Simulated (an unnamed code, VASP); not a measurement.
**Cross-check of HfO2 between VASP and the unnamed code**

Aim: how closely do two programs agree when they are given the same cell, functional and k mesh? The cell is taken from a series of runs on this material, whose earlier steps may have relaxed, scaled, displaced or heated it; both programs get it as it stands.

Calculated with the unnamed code; plane waves, with VASP 6.6.1 beside it; PBEsol.

## Step 1: Starting point

The structure is cubic, space group Fm-3m (No. 225). Conventional cell: a = 4.976 Å, b = 4.976 Å, c = 4.976 Å, α = 90.00°, β = 90.00°, γ = 90.00°. Nearest to O lie 4 Hf at 2.15 Å. Hf has 8 O at 2.15 Å nearest. Farther neighbours and most contacts between anions are not listed.

## Step 2: unnamed code: zone-centre phonons, PBEsol, pair 1

The unnamed code runs on its PAW soft_1 files.

Second derivatives magnify differences that forces hide, and they need a tight electronic threshold.

Contents of input.yaml:

```yaml
crystal:
  lattice:
    - [0.0, 2.4881657521, 2.4881657521]
    - [2.4881657521, 0.0, 2.4881657521]
    - [2.4881657521, 2.4881657521, 0.0]
  atoms:
    - { symbol: O, position: [0.25, 0.25, 0.25] }
    - { symbol: O, position: [0.75, 0.75, 0.75] }
    - { symbol: Hf, position: [0.0, 0.0, 0.0] }
kpoints:
  mp_grid: { grid: [8, 8, 8] }
hamiltonian:
  xc: pbesol
  pseudopotentials: { kind: paw, paw: { folder: soft_1 }, xc_functional: pbe }
scf:
  occupations: { method: fixed }
output:
  eigenvalues: true
phonons:
  method: dfpt
  dielectric: true
  rigid_motions: translations
```

Command:

```console
$ dft run input.yaml --threads 4 --pin off --max-ram 10240MiB --backend cpu --events-out ev --progress --plain --runs-dir out
```

Numbers of over 12 decimals in the logs are rounded to 6 here.

The log of the run:

```text
Engine: dft, x86_64-unknown-linux-gnu
Pseudopotentials: kind: paw
Pseudopotential: O, paw, valence charge 6, recommended cutoff 420 eV (normal), soft_1/O.paw
Pseudopotential: Hf, paw, valence charge 26, recommended cutoff 420 eV (normal), soft_1/Hf.paw
Functional definition: PBEsol
  exchange = pbesol_x
  correlation = pbesol_c
Crystal: 3 atoms, lattice volume = 30.808 Å³
Basis set: ecut = 420 eV, 609 PW (Γ), exchange–correlation on 48×48×48 points (8 copies of the dense FFT grid, shifted against one another)
Bands: 23, of which v1, the nominal top of the filled ones, is band 19 counted from 1 (18 counted from 0)
Symmetry: 48 space group operations
k-points: 95 of 512 (irreducible under 4 space group operations, time reversal used)
Non-local potential: O, projectors of the file, l = 0: 2, l = 1: 2, l = 2: 1
Non-local potential: Hf, projectors of the file, l = 0: 3, l = 1: 2, l = 2: 2, l = 3: 3
PAW form: soft (Blöchl's): semilocal exchange-correlation on the pseudo side does not see the compensation charge
PAW frozen core: O, regenerated for the run's functional, and the local potential with it (the file was generated under x = pbe(κ = 0.804, μ = 0.219515), c = pbe(β = 0.066725))
PAW frozen core: Hf, regenerated for the run's functional, and the local potential with it (the file was generated under x = pbe(κ = 0.804, μ = 0.219515), c = pbe(β = 0.066725))
PAW one-centre angular grid: O, 110 points (default); XC on 64 Gauss nodes
PAW one-centre angular grid: Hf, 590 points (default); XC on 64 Gauss nodes
Initial density: superposition of atomic densities (chi_scale 0.1, normalization cell, long waves kept (reshape's long-wave potential 0.00 eV rms))
Initial wavefunctions: pseudopotential atomic-orbital guess
Functional: x = pbesol(κ = 0.804, μ = 0.123457), c = pbesol(β = 0.046)
SCF iter   1: F=—  HF=-16726.402971 eV  |F-HF|=—  |Δ(HF+E_count)|=         —  Δρ=9.08e-2  dr2=1.90e0  ethr=3.10e-3  ⟨swp⟩=4.0  Hψ=7265  notcnv=0  defer=174
preconditioner: auto → none  [insulator: Δε(μ)=3.199 eV  Ē_g=19.505 eV  n_scr=14 (ndim 8)  ℏωp=40.1 eV  f_vac=0.000  ε∞_Penn≈5.2]
SCF iter   2: F=—  HF=-16725.875332 eV  |F-HF|=—  |Δ(HF+E_count)|=   5.28e-1  Δρ=3.54e-2  dr2=3.14e-1  ethr=3.10e-3  ⟨swp⟩=2.2  Hψ=5101  notcnv=0  defer=165
SCF iter   3: F=—  HF=-16725.821927 eV  |F-HF|=—  |Δ(HF+E_count)|=   5.34e-2  Δρ=2.60e-2  dr2=1.13e-1  ethr=8.28e-4  ⟨swp⟩=2.0  Hψ=3804  notcnv=0  defer=190
SCF iter   4: F=—  HF=-16725.801988 eV  |F-HF|=—  |Δ(HF+E_count)|=   1.99e-2  Δρ=5.67e-3  dr2=4.91e-3  ethr=2.97e-4  ⟨swp⟩=2.5  Hψ=4284  notcnv=0  defer=190
SCF iter   5: F=—  HF=-16725.804778 eV  |F-HF|=—  |Δ(HF+E_count)|=   2.79e-3  Δρ=2.67e-3  dr2=7.28e-4  ethr=1.29e-5  ⟨swp⟩=2.0  Hψ=4503  notcnv=0  defer=190
SCF iter   6: F=—  HF=-16725.805128 eV  |F-HF|=—  |Δ(HF+E_count)|=   3.50e-4  Δρ=2.10e-4  dr2=4.24e-6  ethr=1.92e-6  ⟨swp⟩=2.0  Hψ=3607  notcnv=0  defer=190
SCF iter   7: F=—  HF=-16725.805131 eV  |F-HF|=—  |Δ(HF+E_count)|=   2.73e-6  Δρ=1.47e-5  dr2=4.20e-8  ethr=1.12e-8  ⟨swp⟩=2.3  Hψ=4107  notcnv=0  defer=6
SCF iter   8: F=—  HF=-16725.805128 eV  |F-HF|=—  |Δ(HF+E_count)|=   2.70e-6  Δρ=1.88e-6  dr2=5.03e-10  ethr=1.10e-10  ⟨swp⟩=2.3  Hψ=4070  notcnv=0
SCF iter   9: F=-16725.805128 eV  HF=-16725.805128 eV  |F-HF|=3.64e-12  |Δ(HF+E_count)|=  6.55e-10  Δρ=1.99e-7  dr2=5.12e-12  ethr=1.00e-12  ⟨swp⟩=8.6  Hψ=14868  notcnv=0
SCF 1 converged in 9 iterations: F = -16725.805128 eV  dr2 = 5.12e-12
  greatest PAW one-centre occupation: 0.999 electrons in one spin orbital (limit 2), on the Hf atom at site 2 (counted from 0), in its partial waves of l = 3
DFPT response loops at Γ: preconditioner auto → none (the input reference at scf.mixing.eps_inf says where Resta's filter doesn't serve); β = 0.50; Broyden in place of MSR1
SCF converged after 9 iterations
Free energy (F): -16725.805128 eV
Harris-Foulkes:  -16725.805128 eV  (|F-HF|=3.64e-12)
Internal energy: -16725.805128 eV  (E = F + TS)
E sigma→0 (E₀):  -16725.805128 eV
Fermi energy:    15.780613 eV
--- Per-component energies (eV) ---
  E_band       = 46.390816
  E_kinetic    = 746.685500
  E_local      = -6815.774735  (includes V_loc(G=0)·N_el)
  E_nonlocal   = 177.294693
  E_hartree    = 3265.184673
  E_xc         = -407.161581
  E_vxc        = -437.770411  (∫ρ·V_xc dr)
  E_paw        = -7894.028900  (= ΣΔE_a)
  E_vpaw       = -154.414936  (= ΣTr[D̂ρ^β])
  E_aug_tail   = 0.001488  (compensation charges beyond the density's cutoff)
  E_ewald      = -5799.327897
  E_core_change = 1.321632  (= ΣΔE_core)
  E_smearing   = -0.000000  (= −TS)
  E_closure    = -0.000000  (closes the sum)
  Σ components = -16725.805128   (vs F -16725.805128, Δ=0.00e0)
--- Band table (eV; the first three rows and the last of 95) ---
  k-point 0: bands = [... 15 lower, 9.9532, 15.1229, 15.1229, 15.1229, 19.6629, 19.6629, 21.7973, 26.8959]
  k-point 1: bands = [... 15 lower, 10.4479, 14.6501, 14.8037, 14.8037, 19.9967, 19.9967, 22.4051, 26.0840]
  k-point 2: bands = [... 15 lower, 11.5548, 13.7021, 14.2423, 14.2423, 20.4871, 20.4871, 22.9893, 25.4995]
  k-point 94: bands = [... 15 lower, 13.0278, 13.0278, 14.2130, 15.5502, 20.6924, 21.0906, 23.2948, 23.2948]
--- Phonons (Γ-DFPT): 2 representative perturbations + reference, on 95 of 512 k-points (Σ response iterations 9) ---
  k mesh reduced under 4 symmetry operations, with k and −k counted as one. Each operation leaves every solved perturbation unchanged. A smaller set is not considered because the run solves the response to a homogeneous field
  ASR residual: 4.007e-5 → 0.000e0 eV/Å²; symmetrization residual: 2.496e-7 eV/Å²
  ASR residual per site (eV/Å²): 4.01e-5 4.01e-5 3.73e-5
  Γ frequencies (cm⁻¹): 0.00 0.00 0.00 277.24 277.24 277.24 616.80 616.80 616.80
  ε∞ (high-frequency dielectric tensor):
        5.367704     0.000000    -0.000000
        0.000000     5.367704     0.000000
        0.000000     0.000000     5.367704
  ε⁰ (static dielectric tensor: ions relaxed, cell fixed):
       29.236008    -0.000000     0.000000
       -0.000000    29.236008     0.000000
        0.000000     0.000000    29.236008
  ε⁰ − ε∞ (ionic part):
       23.868304    -0.000000     0.000000
       -0.000000    23.868304     0.000000
        0.000000     0.000000    23.868304
  softest optical mode at Γ: 277.24 cm⁻¹; the repairs (sum rule, projections) moved no ω² at Γ by more than (0.85 cm⁻¹)²
  Born effective charges Z* (e; rows j = field, columns β = displacement):
    site 0:
        -2.79131    0.00000   -0.00000
         0.00000   -2.79131    0.00000
        -0.00000    0.00000   -2.79131
    site 1:
        -2.79131    0.00000   -0.00000
        -0.00000   -2.79131   -0.00000
         0.00000    0.00000   -2.79131
    site 2:
         5.58262   -0.00000    0.00000
         0.00000    5.58262    0.00000
        -0.00000   -0.00000    5.58262
  Z* charge neutrality: 6.519e-6 e pre-enforcement
  k-mesh period / interband length: 28.2 Å / 1.34 Å = 21.03 at k = (0.0000, 0.0000, 0.0000), direct gap 4.540 eV — 14 or more, which is no proof of convergence
  optical modes at Γ without the LO–TO term, one row a degenerate level:
      ω (cm⁻¹)  modes    IR ((D/Å)²/amu)
        277.24      3            79.4973
        616.80      3             0.0000
  optical modes at Γ + LO–TO along q̂ = [1.0000, 0.0000, 0.0000]:
      ω (cm⁻¹)  modes    IR ((D/Å)²/amu)
        277.24      2            52.9982
        616.80      3             0.0000
        647.02      1            26.4991
  optical modes at Γ + LO–TO along q̂ = [0.0000, 1.0000, 0.0000]:
      ω (cm⁻¹)  modes    IR ((D/Å)²/amu)
        277.24      2            52.9982
        616.80      3             0.0000
        647.02      1            26.4991
  optical modes at Γ + LO–TO along q̂ = [0.0000, 0.0000, 1.0000]:
      ω (cm⁻¹)  modes    IR ((D/Å)²/amu)
        277.24      2            52.9982
        616.80      3             0.0000
        647.02      1            26.4991
```

The job ended after 10 s (4 threads of AMD EPYC 7B13 (Zen 3), shared host; peak memory 0.62 GiB).

(Continued in part 2 of 3.)

[Lines on the potential files, build, host, timing and source positions are cut from VASP's logs without a mark.]

[Logs are printed without paths, hosts, clocks, repeated set-up lines and the standing remarks that a program may print on its own settings, such as how far it seeks lower states.]

[Hosts, paths, dates, database ids (printed as entryN), source tags and the programs' standing remarks are cut or masked in the printed files.]

[VASP runs that did not converge can be left out without a line of their own.]
